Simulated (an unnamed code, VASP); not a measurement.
# LaFe2P2 in two plane-wave programs, part 2 of 2

Aim: how closely do two programs agree when they are given the same cell, functional and k mesh?

VASP 6.6.1 and the unnamed code.

So far. Step 2 (unnamed code: single point, PBEsol): The run ends at a pressure of -2.99 GPa, with forces up to 0.26 eV/Å.

### 3. VASP: single point, PBEsol

Level of this step: PBEsol, spin-polarised from a ferromagnetic start; plane waves and PAW (Fe, Fe, La, P) (VASP).

The same cell, functional, mesh and smearing now go to VASP, with its own data sets and cutoff.

Lines of VASP's logs that name or quote its potential files are left out.

Input file INCAR:

```
SYSTEM = LaFe2P2
PREC = Accurate
ENCUT = 350
EDIFF = 1E-06
NELM = 150
ISMEAR = 0
SIGMA = 0.05
LREAL = .FALSE.
ALGO = Normal
GGA = PS
NBANDS = 52
ISPIN = 2
MAGMOM = 3 3 3 3 0 0 0 0 0 0
LASPH = .TRUE.
LMAXMIX = 4
AMIX = 0.2
BMIX = 1E-04
AMIX_MAG = 0.8
BMIX_MAG = 1E-04
LORBIT = 11
LWAVE = .TRUE.
LCHARG = .TRUE.
KPAR = 4
```

Input file POSCAR:

```
LaFe2P2
1.0
   -1.8928825844      1.8928825844      5.5100156407
    3.7857651688     -3.7857651688     11.0200312814
    1.8928825844      1.8928825844     -5.5100156407
Fe Fe La P
1 3 2 4
Direct
    0.2500000000      0.3750000000      0.5000000000
    0.2500000000      0.8750000000      0.5000000000
    0.7500000000      0.1250000000      0.5000000000
    0.7500000000      0.6250000000      0.5000000000
    0.0000000000      0.0000000000      0.0000000000
    0.0000000000      0.5000000000      0.0000000000
    0.3477425600      0.1738712800      0.0000000000
    0.3477425600      0.6738712800      0.0000000000
    0.6522574400      0.3261287200      0.0000000000
    0.6522574400      0.8261287200      0.0000000000
```

Input file KPOINTS:

```
Automatic mesh
0
Gamma
6 6 6
0 0 0
```

The projector-augmented-wave data sets are Fe, Fe, La and P (PBE family, release 64).

Command:

```sh
$ mpirun -np 4 vasp_std
```

Numbers of over 12 decimals in the logs are rounded to 6 here.

Output:

```text
[banner, memory and clock lines left out]
running    4 mpi-ranks, on    1 nodes
 distrk:  each k-point on    1 cores,    4 groups
 distr:  one band on    1 cores,    1 groups

 POSCAR found type information on POSCAR FeFeLaP
 POSCAR found :  4 types and      10 ions
|                                                                             |
|               ----> ADVICE to this user running VASP <----                  |
|                                                                             |
|     You enforced a specific xc type in the INCAR file but a different       |
|     [... a line on the potential file left out ...]
|     I HOPE YOU KNOW WHAT YOU ARE DOING!                                     |
|                                                                             |

 LDA part: xc-table for (Slater+PW92), standard interpolation
 POSCAR, INCAR and KPOINTS ok, starting setup
 FFT: planning ... GRIDC
 FFT: planning ... GRID_SOFT
 FFT: planning ... GRID
 WAVECAR not read
 entering main loop
       N       E                     dE             d eps       ncg     rms          rms(c)
DAV:   1     0.602148246929E+03    0.60215E+03   -0.20873E+04 14232   0.145E+03
DAV:   2     0.542729173147E+02   -0.54788E+03   -0.50323E+03 15384   0.345E+02
DAV:   3    -0.703572985894E+02   -0.12463E+03   -0.11519E+03 19412   0.173E+02
DAV:   4    -0.867062185408E+02   -0.16349E+02   -0.15124E+02 25772   0.636E+01
DAV:   5    -0.884249379532E+02   -0.17187E+01   -0.16273E+01 26376   0.193E+01    0.421E+01
DAV:   6    -0.945681466137E+02   -0.61432E+01   -0.25490E+02 26960   0.115E+02    0.380E+01
DAV:   7    -0.790233022360E+02    0.15545E+02   -0.64151E+01 22776   0.767E+01    0.168E+01
DAV:   8    -0.809695416185E+02   -0.19462E+01   -0.30838E+01 24336   0.227E+01    0.130E+01
DAV:   9    -0.802929539171E+02    0.67659E+00   -0.73526E+00 25648   0.217E+01    0.428E+00
DAV:  10    -0.804155344947E+02   -0.12258E+00   -0.22770E+00 25988   0.143E+01    0.529E+00
DAV:  11    -0.802746305931E+02    0.14090E+00   -0.78856E-01 26520   0.831E+00    0.188E+00
DAV:  12    -0.802812919034E+02   -0.66613E-02   -0.16220E-01 26048   0.384E+00    0.213E+00
DAV:  13    -0.802562644960E+02    0.25027E-01   -0.12062E-01 25464   0.372E+00    0.810E-01
DAV:  14    -0.802598228002E+02   -0.35583E-02   -0.42986E-02 26040   0.194E+00    0.940E-01
DAV:  15    -0.802558263778E+02    0.39964E-02   -0.30081E-02 25184   0.182E+00    0.409E-01
DAV:  16    -0.802558097159E+02    0.16662E-04   -0.32210E-03 27240   0.491E-01    0.250E-01
DAV:  17    -0.802556574471E+02    0.15227E-03   -0.11552E-03 25400   0.227E-01    0.132E-01
DAV:  18    -0.802556932466E+02   -0.35800E-04   -0.48926E-04 27392   0.159E-01    0.729E-02
DAV:  19    -0.802557191084E+02   -0.25862E-04   -0.12948E-04 27160   0.749E-02    0.378E-02
DAV:  20    -0.802557289761E+02   -0.98678E-05   -0.50118E-05 28232   0.485E-02    0.173E-02
DAV:  21    -0.802557319314E+02   -0.29553E-05   -0.13442E-05 26784   0.216E-02    0.109E-02
DAV:  22    -0.802557339652E+02   -0.20338E-05   -0.50430E-06 20112   0.118E-02    0.724E-03
DAV:  23    -0.802557348789E+02   -0.91373E-06   -0.46646E-06 22752   0.964E-03
   1 F= -.80255735E+02 E0= -.80250996E+02  d E =-.947759E-02  mag=    -0.0005
 writing wavefunctions
```

Hardware: 4 MPI ranks of AMD EPYC 7R43 (Zen 3), shared host.

OUTCAR, selected parts (step 3):

```text
ion  position               nearest neighbor table
   1  0.250  0.375  0.500-   9 2.18   7 2.18   8 2.18   9 2.18   4 2.68   4 2.68   3 2.68   3 2.68
                             6 3.34   6 3.34   5 3.34   6 3.34
   2  0.250  0.875  0.500-  10 2.18   8 2.18   7 2.18  10 2.18   3 2.68   3 2.68   4 2.68   4 2.68
                             5 3.34   5 3.34   5 3.34   6 3.34
   3  0.750  0.125  0.500-   9 2.18   7 2.18   7 2.18  10 2.18   2 2.68   1 2.68   1 2.68   2 2.68
                             5 3.34   5 3.34   6 3.34   5 3.34
   4  0.750  0.625  0.500-  10 2.18   8 2.18   8 2.18   9 2.18   1 2.68   2 2.68   2 2.68   1 2.68
                             6 3.34   6 3.34   5 3.34   6 3.34
   5  0.000  0.000  0.000-  10 3.16   8 3.16   9 3.16   7 3.16   7 3.16  10 3.16   9 3.16   8 3.16
                             3 3.34   2 3.34   3 3.34   2 3.34   3 3.34   1 3.34   2 3.34   4 3.34
   6  0.000  0.500  0.000-   9 3.16   7 3.16  10 3.16   8 3.16   8 3.16   9 3.16  10 3.16   7 3.16
                             4 3.34   1 3.34   4 3.34   1 3.34   2 3.34   3 3.34   1 3.34   4 3.34
   7  0.348  0.174  0.000-   1 2.18   3 2.18   2 2.18   3 2.18   5 3.16   6 3.16   5 3.16   6 3.16

  LATTYP: Found a base centered monoclinic cell.
 ALAT       =    11.6521717871
 B/A-ratio  =     0.3248978163
 C/A-ratio  =     0.6497956326
 COS(beta)  =    -0.3248978163

 Subroutine GETGRP returns: Found  2 space group operations
 (whereof  2 operations were pure point group operations)

The static configuration has the point symmetry C_1h.

 Found     68 irreducible k-points:

   k-points           NKPTS =     68   k-points in BZ     NKDIM =     68   number of bands    NBANDS=     52

   dimension x,y,z NGX =    40 NGY =   80 NGZ =   40
   dimension x,y,z NGXF=    80 NGYF=  160 NGZF=   80

   ENCUT  =  350.0 eV  25.72 Ry    5.07 a.u.   9.34 18.69  9.34*2*pi/ulx,y,z

   NELECT =      74.0000    total number of electrons

 k-points in reciprocal lattice and weights: Automatic mesh
   0.00000000  0.00000000  0.00000000       0.005
   0.16666667  0.00000000  0.00000000       0.019
   0.33333333  0.00000000  0.00000000       0.019
   0.50000000  0.00000000  0.00000000       0.009
   0.00000000  0.16666667  0.00000000       0.009
   0.16666667  0.16666667 -0.00000000       0.019
   0.33333333  0.16666667 -0.00000000       0.019
   0.50000000  0.16666667  0.00000000       0.019
  -0.33333333  0.16666667  0.00000000       0.019
[...]
0.50000000  0.33333333  0.50000000       0.009
   0.50000000  0.50000000  0.50000000       0.005

 average (electrostatic) potential at core
       1 -39.9871       2 -39.9871       3 -39.9871       4 -39.9871       5 -94.7665
       6 -94.7665       7 -79.6811       8 -79.6816       9 -79.6813      10 -79.6813

 E-fermi :   8.9071

 spin component 1
 k-point     1 :       0.0000    0.0000    0.0000
  band No.  band energies     occupation
    ...
     33       7.8668      1.00000
     34       8.0225      1.00000
     35       8.5748      1.00000
     36       8.5782      1.00000
     37       8.6364      1.00000
     38       9.4765      0.00000
     39       9.5322      0.00000
     40       9.6309      0.00000
     41       9.9169      0.00000
     42      10.5885      0.00000
    ...

 k-point     2 :       0.1667    0.0000    0.0000
  band No.  band energies     occupation
    ...
     33       8.0766      1.00000
     34       8.1572      1.00000
     35       8.3706      1.00000
     36       8.4319      1.00000
     37       8.6534      1.00000
     38       9.0398      0.00009
     39       9.5837      0.00000
     40       9.6344      0.00000
     41       9.9755      0.00000
     42      10.1518      0.00000
    ...

 k-point     3 :       0.3333    0.0000    0.0000
  band No.  band energies     occupation
    ...
     34       8.0027      1.00000
     35       8.1007      1.00000
     36       8.2517      1.00000
     37       8.6768      1.00000
     38       8.8062      0.99784
     39       8.9082      0.48744
     40       9.6919      0.00000
     41       9.8557      0.00000
     42       9.8951      0.00000
     43      10.2812      0.00000
    ...

 k-point     4 :       0.5000    0.0000    0.0000
  band No.  band energies     occupation
    ...
     34       7.8688      1.00000
     35       8.0468      1.00000
     36       8.3090      1.00000
     37       8.3108      1.00000
     38       8.4214      1.00000
     39       9.5307      0.00000
     40       9.6307      0.00000
     41       9.7239      0.00000
     42       9.8170      0.00000
     43       9.9169      0.00000
    ...

 k-point     5 :       0.0000    0.1667    0.0000
  band No.  band energies     occupation
    ...
     33       7.9317      1.00000
     34       8.1181      1.00000
     35       8.5261      1.00000
     36       8.5422      1.00000
     37       8.6210      1.00000
     38       9.2606      0.00000
     39       9.5018      0.00000
     40       9.5809      0.00000
     41      10.3473      0.00000
     42      10.4854      0.00000
    ...

 k-point     6 :       0.1667    0.1667   -0.0000
  band No.  band energies     occupation
    ...
     33       8.0957      1.00000
     34       8.1975      1.00000
     35       8.3627      1.00000
     36       8.4086      1.00000
     37       8.7536      0.99999
     38       8.9268      0.28897
     39       9.6035      0.00000
     40       9.7274      0.00000
     41       9.9123      0.00000
     42      10.1373      0.00000
    ...

  Total       -2.5148416     -2.4145020     -3.2007543      0.0000000      0.0000000      0.0014892
  in kB      -25.5112092    -24.4933383    -32.4692870      0.0000000      0.0000000      0.0151065
  external PRESSURE =     -27.4912782 kB  Pullay stress =       0.0000000 kB

  energy-cutoff  :      350.00
  volume of cell :      157.94
      direct lattice vectors                 reciprocal lattice vectors
    -1.892882584  1.892882584  5.510015641     0.000000000  0.264147393  0.090743844
     3.785765169 -3.785765169 11.020031281     0.132073697  0.000000000  0.045371922
     1.892882584  1.892882584 -5.510015641     0.264147393  0.264147393  0.000000000

 POSITION                                       TOTAL-FORCE (eV/Angst)
 -----------------------------------------------------------------------------------
      1.89288     -0.00000      2.75501        -0.000680      0.000000      0.005699
      3.78577     -1.89288      8.26502        -0.000864      0.000000      0.005782
     -0.00000      1.89288      2.75501         0.000826      0.000000     -0.005782
      1.89288      0.00000      8.26502         0.000712      0.000000     -0.005678
      0.00000      0.00000      0.00000        -0.000047      0.000000     -0.000035
      1.89288     -1.89288      5.51002         0.000039      0.000000      0.000015
      0.00000      0.00000      3.83213        -0.001247      0.000000      0.327279
      1.89288     -1.89288      9.34215        -0.001271     -0.000000      0.327274
      0.00000      0.00000      7.18790         0.001203     -0.000000     -0.327231
      1.89288     -1.89288     12.69791         0.001329     -0.000000     -0.327324
 -----------------------------------------------------------------------------------
    total drift:                                0.000012      0.000000      0.000022

  FREE ENERGIE OF THE ION-ELECTRON SYSTEM (eV)
  ---------------------------------------------------
  free  energy   TOTEN  =       -80.2557348789 eV

  energy  without entropy=      -80.2462572888  energy(sigma->0) =      -80.25099608

 total charge
# of ion       s       p       d       f       tot
--------------------------------------------------
    1        0.465   0.646   6.598   0.000   7.709
    2        0.465   0.646   6.598   0.000   7.709
    3        0.465   0.646   6.598   0.000   7.710
    4        0.465   0.646   6.598   0.000   7.709
    5        2.025   5.627   0.748   0.165   8.565
    6        2.025   5.627   0.748   0.165   8.565
    7        1.019   1.494   0.000   0.000   2.513
    8        1.019   1.494   0.000   0.000   2.513
    9        1.019   1.494   0.000   0.000   2.513
   10        1.019   1.494   0.000   0.000   2.513
--------------------------------------------------
tot          9.989  19.813  27.889   0.329  58.020

 magnetization (x)
# of ion       s       p       d       f       tot
--------------------------------------------------
    1       -0.000  -0.000  -0.000   0.000  -0.000
    2       -0.000  -0.000  -0.000   0.000  -0.000
    3       -0.000  -0.000  -0.000   0.000  -0.000
    4       -0.000  -0.000  -0.000   0.000  -0.000
    5       -0.000  -0.000  -0.000  -0.000  -0.000
    6       -0.000  -0.000  -0.000  -0.000  -0.000
    7        0.000   0.000   0.000   0.000   0.000
    8        0.000   0.000   0.000   0.000   0.000
    9        0.000   0.000   0.000   0.000   0.000
   10        0.000   0.000   0.000   0.000   0.000
--------------------------------------------------
tot          0.000   0.000  -0.000  -0.000  -0.000

[... 6 further parts left out ...]
```

The moments of the start collapse, so the state is non-magnetic; other starts or orders were not tried.

### 4. Side by side

Known differences besides the PAW data sets themselves: the data sets hold 106 valence electrons in the unnamed code (default PAW (the set named soft_2) files) and 74 in VASP; the cutoff is 420 eV in the unnamed code and 350 eV in VASP; the unnamed code makes its cores anew for this functional, VASP keeps those of its PBE data sets. Total energies have different zeros and are not compared.

Both answers:

| quantity | unnamed code | VASP | difference |
| --- | --- | --- | --- |
| pressure (GPa) | -2.99 | -2.75 | -0.24 |

Forces (eV/Å; atoms numbered as in POSCAR):

| atom | unnamed code x, y, z | VASP x, y, z |
| --- | --- | --- |
| Fe1 | 0.000, 0.000, 0.006 | -0.001, 0.000, 0.006 |
| Fe2 | 0.000, 0.000, 0.006 | -0.001, 0.000, 0.006 |
| Fe3 | 0.000, 0.000, -0.006 | 0.001, 0.000, -0.006 |
| Fe4 | 0.000, 0.000, -0.006 | 0.001, 0.000, -0.006 |
| La5 | 0.000, 0.000, 0.000 | 0.000, 0.000, 0.000 |
| La6 | 0.000, 0.000, 0.000 | 0.000, 0.000, 0.000 |
| P7 | -0.001, 0.000, 0.256 | -0.001, 0.000, 0.327 |
| P8 | -0.001, 0.000, 0.256 | -0.001, 0.000, 0.327 |
| P9 | 0.001, 0.000, -0.256 | 0.001, 0.000, -0.327 |
| P10 | 0.001, 0.000, -0.256 | 0.001, 0.000, -0.327 |

The forces differ by 26 meV/Å r.m.s., which is 21.6 % of the r.m.s. force of 0.12 eV/Å (both taken over all components). The unnamed code's pressure holds a Pulay correction of 0.06 GPa; VASP's holds none.

### 5. Further runs

The difference is large enough to ask for its cause, so further runs change the set-up of one program at a time, as the table lists.

| run | r.m.s. force difference (meV/Å) |
| --- | --- |
| as above | 26 |
| cores kept as stored, as VASP does, whose cores stay as stored | 23 |
| unnamed code's larger PAW set (cutoff 950 eV) | 25 |

Wall times of the further runs, in the table's order: the unnamed code 98 s and the unnamed code 4.1 min, on 4 threads of Arm Neoverse N1, shared host.

### 6. Results

```yaml
r_m_s_force_difference_single_point_pbesol: 26 meV/Å
```

In words: The r.m.s. force difference is 26 meV/Å (single point, PBEsol), beyond the 12 meV/Å picked in this series as the mark of a large difference. For single point, PBEsol: no further run halves the r.m.s. force difference; only the unnamed code's side was varied. 2 further runs on this material are not shown. How closely two codes agree says nothing of how well the functional describes the real material.

[Lines on the potential files, build, host, timing and source positions are cut from VASP's logs without a mark.]

[Logs are printed without paths, hosts, clocks, repeated set-up lines and the standing remarks that a program may print on its own settings, such as how far it seeks lower states.]

[Hosts, paths, dates, database ids (printed as entryN), source tags and the programs' standing remarks are cut or masked in the printed files.]
